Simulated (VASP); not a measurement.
# ScAg3 (Fm-3m) in VASP: further runs, part 2 of 2

VASP 6.6.1. Earlier steps stand in the parts before.

**4. Single point, PBEsol**

File INCAR:

```
SYSTEM = ScAg3
PREC     = Accurate       ! precision mode
ENCUT    = 500            ! plane-wave cutoff, eV
EDIFF    = 1E-6           ! SCF threshold, eV
ISMEAR   = -1             ! smearing method
SIGMA    = 0.05           ! smearing width, eV
LREAL    = .FALSE.        ! projectors in reciprocal space
LASPH    = .TRUE.         ! aspherical terms in the spheres
NELM     = 120            ! most SCF steps
ALGO     = Normal         ! electronic algorithm
ISIF     = 2              ! what is computed and relaxed
LWAVE    = .FALSE.        ! write WAVECAR
LCHARG   = .FALSE.        ! write CHGCAR
GGA      = PS             ! functional
NBANDS   = 30             ! bands
GGA_COMPAT= .FALSE.
```

File KPOINTS:

```
Automatic mesh
0
G
  7 7 7
  0 0 0
```

File POSCAR:

```
ScAg3
1.0
    0.0000000000      3.3198770000      3.3198770000
    3.3198770000      0.0000000000      3.3198770000
    3.3198770000      3.3198770000      0.0000000000
Sc Ag
1 3
Direct
    0.0000000000      0.0000000000      0.0000000000
    0.2500000000      0.2500000000      0.2500000000
    0.7500000000      0.7500000000      0.7500000000
    0.5000000000      0.5000000000      0.5000000000
```

Potentials or basis: VASP PAW PBE potentials, release 64 (Sc_sv, Ag).

Launch:

```
cat potpaw_PBE.64/Sc_sv/POTCAR potpaw_PBE.64/Ag/POTCAR > POTCAR
mpirun -np 1 vasp_std > vasp.out
```

OUTCAR:

```text
SYSTEM = ScAg3
   PREC = Accurate
   ENCUT = 500
   EDIFF = 1E-6
   ISMEAR = -1
   LREAL = .FALSE.
   LASPH = .TRUE.
   NELM = 120
   ISIF = 2
   GGA = PS

 ion  position               nearest neighbor table
   1  0.000  0.000  0.000-   3 2.88   3 2.88   3 2.88   2 2.88   3 2.88   2 2.88   2 2.88   2 2.88
                             4 3.32   4 3.32   4 3.32   4 3.32   4 3.32   4 3.32
   2  0.250  0.250  0.250-   1 2.88   1 2.88   1 2.88   1 2.88   4 2.88   4 2.88   4 2.88   4 2.88
                             3 3.32   3 3.32   3 3.32   3 3.32   3 3.32   3 3.32
   3  0.750  0.750  0.750-   4 2.88   4 2.88   4 2.88   1 2.88   4 2.88   1 2.88   1 2.88   1 2.88
                             2 3.32   2 3.32   2 3.32   2 3.32   2 3.32   2 3.32
   4  0.500  0.500  0.500-   2 2.88   2 2.88   2 2.88   2 2.88   3 2.88   3 2.88   3 2.88   3 2.88
                             1 3.32   1 3.32   1 3.32   1 3.32   1 3.32   1 3.32

  LATTYP: Found a face centered cubic cell.
 ALAT       =     6.6397540000

  Lattice vectors:

 A1 = (   0.0000000000,   3.3198770000,   3.3198770000)
 A2 = (   3.3198770000,   0.0000000000,   3.3198770000)
 A3 = (   3.3198770000,   3.3198770000,   0.0000000000)

Analysis of symmetry for initial positions (statically):
=====================================================================
 Subroutine PRICEL returns:
 Original cell was already a primitive cell.

 Routine SETGRP: Setting up the symmetry group for a
 face centered cubic supercell.

 Subroutine GETGRP returns: Found 48 space group operations
 (whereof 48 operations were pure point group operations)
 out of a pool of 48 trial point group operations.

The static configuration has the point symmetry O_h .

Analysis of symmetry for dynamics (positions and initial velocities):
=====================================================================
 Subroutine PRICEL returns:
 Original cell was already a primitive cell.

 Routine SETGRP: Setting up the symmetry group for a
 face centered cubic supercell.

 Subroutine GETGRP returns: Found 48 space group operations
 (whereof 48 operations were pure point group operations)
 out of a pool of 48 trial point group operations.

The dynamic configuration has the point symmetry O_h .

 Subroutine INISYM returns: Found 48 space group operations
 (whereof 48 operations are pure point group operations),
 and found     1 'primitive' translations

----------------------------------------------------------------------------------------

                                     Primitive cell

  volume of cell :      73.1806

  direct lattice vectors                    reciprocal lattice vectors
     0.000000000  3.319877000  3.319877000    -0.150607989  0.150607989  0.150607989
     3.319877000  0.000000000  3.319877000     0.150607989 -0.150607989  0.150607989
     3.319877000  3.319877000  0.000000000     0.150607989  0.150607989 -0.150607989

  length of vectors
     4.695015079  4.695015079  4.695015079     0.260860690  0.260860690  0.260860690

  position of ions in fractional coordinates (direct lattice)
     0.000000000  0.000000000  0.000000000
     0.250000000  0.250000000  0.250000000
     0.750000000  0.750000000  0.750000000
     0.500000000  0.500000000  0.500000000

  ion indices of the primitive-cell ions
   primitive index   ion index
[... 28 lines left out ...]

 Found     20 irreducible k-points:

 Following reciprocal coordinates:
            Coordinates               Weight
  0.000000  0.000000  0.000000      1.000000
  0.142857  0.000000  0.000000      8.000000
  0.285714  0.000000  0.000000      8.000000
  0.428571  0.000000  0.000000      8.000000
  0.142857  0.142857  0.000000      6.000000
  0.285714  0.142857  0.000000     24.000000
[... 12 lines left out ...]
 -0.428571  0.428571  0.142857     24.000000
 -0.285714  0.428571  0.142857     24.000000
   k-points           NKPTS =     20   k-points in BZ     NKDIM =     20   number of bands    NBANDS=     30
   number of dos      NEDOS =    301   number of ions     NIONS =      4
   total plane-waves  NPLWV =  46656
   dimension x,y,z NGX =    36 NGY =   36 NGZ =   36
   dimension x,y,z NGXF=    72 NGYF=   72 NGZF=   72
   ions per type =               1   3
   NGX,Y,Z   is equivalent  to a cutoff of  12.75, 12.75, 12.75 a.u.
   NGXF,Y,Z  is equivalent  to a cutoff of  25.49, 25.49, 25.49 a.u.
 SYSTEM =  ScAg3
   PREC   = accura    normal or accurate (medium, high low for compatibility)
   ISTART =      0    job   : 0-new  1-cont  2-samecut
   ICHARG =      2    charge: 1-file 2-atom 10-const
   ISPIN  =      1    spin polarized calculation?
   LNONCOLLINEAR =      F non collinear calculations
   LSORBIT =      F    spin-orbit coupling
   LASPH  =      T    aspherical Exc in radial PAW
   ENCUT  =  500.0 eV  36.75 Ry    6.06 a.u.   8.56  8.56  8.56*2*pi/ulx,y,z
   NELM   =    120;   NELMIN=  2; NELMDL= -5     # of ELM steps
   EDIFF  = 0.1E-05   stopping-criterion for ELM
   LREAL  =      F    real-space projection
   EDIFFG = 0.1E-04   stopping-criterion for IOM
   NSW    =      0    number of steps for IOM
   IBRION =     -1    ionic relax: 0-MD 1-quasi-New 2-CG
   NFREE  =      0    steps in history (QN), initial steepest desc. (CG)
   ISIF   =      2    stress and relaxation
   ISYM   =      2    0-nonsym 1-usesym 2-fastsym
   POTIM  = 0.5000    time-step for ionic-motion
   TEBEG  =    0.0;   TEEND  =   0.0 temperature during run
   PSTRESS=    0.0 pullay stress
   NELECT =      44.0000    total number of electrons
   NUPDOWN=      -1.0000    fix difference up-down
   EMIN   =  10.00;   EMAX   =-10.00  energy-range for DOS
   EFERMI =   0.00;   METHOD = LEGACY
   ISMEAR =    -1;   SIGMA  =   0.05  broadening in eV -4-tet -1-fermi 0-gaus
   EFERMI_NEDOS =   21; number of points for ismear=-14 and -15
   IALGO  =     38    algorithm
   IMIX   =      4    mixing-type and parameters
     AMIX     =   0.40;   BMIX     =  1.00
     AMIX_MAG =   1.60;   BMIX_MAG =  1.00
  volume/ion in A,a.u.               =      18.30       123.46
  Fermi-wavevector in a.u.,A,eV,Ry     =   1.381742  2.611114 25.976405  1.909212
  Thomas-Fermi vector in A             =   2.506498
   LORBIT       =      0    0 simple, 1 ext, 2 COOP (PROOUT), +10 PAW based schemes
   GGA     = PS    functional components
   LHFCALC =     F    Hartree Fock is set to
   AEXX    =    0.0000 exact exchange contribution
   IVDW    =     0    specifies the selected vdW correction
   LEPSILON=     F    determine dielectric tensor
   LRPA    =     F    only Hartree local field effects (RPA)
 non-spin polarized calculation
  energy-cutoff  :      500.00
  volume of cell :       73.18
 maximum number of plane-waves:      1875
 NGX is ok and might be reduce to    36
   NGX = 17   NGY = 17   NGZ = 17

 number of electron      44.0000015 magnetization

 Free energy of the ion-electron system (eV)
  ---------------------------------------------------
  ext. energy  EPLUGINS =         0.00000000
  ---------------------------------------------------
  free energy    TOTEN  =       -17.32664960 eV

  energy without entropy =      -17.30022326  energy(sigma->0) =      -17.31343643

 E-fermi :   7.2993     XC(G=0): -11.8405

 val. band max:        7.2844722544   @ k =  -0.4286   0.4286   0.0000
 cond. band min:       7.3453876293   @ k =   0.2857   0.2857   0.0000
 fundamental gap:      0.0609153749
 Fermi energy:         7.2993169694

 k-point     1 :       0.0000    0.0000    0.0000
  band No.  band energies     occupation
      1     -42.6420      2.00000
      2     -21.3528      2.00000
      3     -21.3528      2.00000
      4     -21.3528      2.00000
      5      -0.1133      2.00000
      6       1.1941      2.00000
[... 649 lines left out ...]
     29      13.5230      0.00000
     30      15.3194      0.00000

------------------------ aborting loop because EDIFF is reached ----------------------------------------

  FORCE on cell =-STRESS in cart. coord.  units (eV):
  Direction    XX          YY          ZZ          XY          YZ          ZX
  --------------------------------------------------------------------------------------
  -------------------------------------------------------------------------------------
  Total       -1.5041131     -1.5041131     -1.5041131     -0.0000000      0.0000000      0.0000000
  in kB      -32.9302550    -32.9302550    -32.9302550     -0.0000000      0.0000000      0.0000000
  external PRESSURE =     -32.9302550 kB  Pullay stress =       0.0000000 kB

 VOLUME and BASIS-vectors are now :
 -----------------------------------------------------------------------------
  energy-cutoff  :      500.00
  volume of cell :       73.18
      direct lattice vectors                 reciprocal lattice vectors
     0.000000000  3.319877000  3.319877000    -0.150607989  0.150607989  0.150607989
     3.319877000  0.000000000  3.319877000     0.150607989 -0.150607989  0.150607989
     3.319877000  3.319877000  0.000000000     0.150607989  0.150607989 -0.150607989

 POSITION                                       TOTAL-FORCE (eV/Angst)
 -----------------------------------------------------------------------------------
      0.00000      0.00000      0.00000         0.000000      0.000000      0.000000
      1.65994      1.65994      1.65994        -0.000000     -0.000000     -0.000000
      4.97982      4.97982      4.97982         0.000000      0.000000      0.000000
      3.31988      3.31988      3.31988         0.000000      0.000000      0.000000
 -----------------------------------------------------------------------------------
    total drift:                                0.000000      0.000000      0.000000

  FREE ENERGIE OF THE ION-ELECTRON SYSTEM (eV)
  ---------------------------------------------------
  free  energy   TOTEN  =       -17.3266495996 eV

  energy  without entropy=      -17.3002232589  energy(sigma->0) =      -17.31343643
```

Wall time 35 s (1 thread of Intel Xeon Platinum 8488C (Sapphire Rapids), shared host); peak memory 0.22 GiB.

What came out:

- Free energy: -17.3266 eV
- Pressure: -3.3 GPa
- Band gap on the k mesh: zero (bands 22 and 23 overlap by 1.28 eV)

Levels at points of the mesh, in eV from the Fermi level:
```csv
k point,band 19,band 20,band 21,band 22,band 23,band 24,band 25,band 26
"(0.00, 0.00, 0.00)",-3.81,-3.81,0.60,0.60,0.60,1.96,1.96,4.57
```

Caveat: the cell stands under tension; the PAW data sets were made with another functional, which shifts forces and pressure a little.

**5. Overview**

| level | potentials or basis | gap on the mesh (eV) | pressure (GPa) |
| --- | --- | --- | --- |
| LDA | VASP PAW LDA potentials, release 64 (Sc_sv, Ag) | none | -7.0 |
| BLYP | VASP PAW PBE potentials, release 64 (Sc_sv, Ag) | none | 8.0 |
| PBEsol | VASP PAW PBE potentials, release 64 (Sc_sv, Ag) | none | -3.3 |

Alike in all rows: task single point; no spin polarisation; cell as given; k mesh 7 × 7 × 7; cutoff (eV) 500; smearing fermi-dirac 0.05 eV.

Caveats: the cell stands under tension (at least some runs); the PAW data sets were made with another functional, which shifts forces and pressure a little (at least some runs); the cell stands under pressure (at least some runs).

Absolute energies hang on the potentials; compare differences alone.
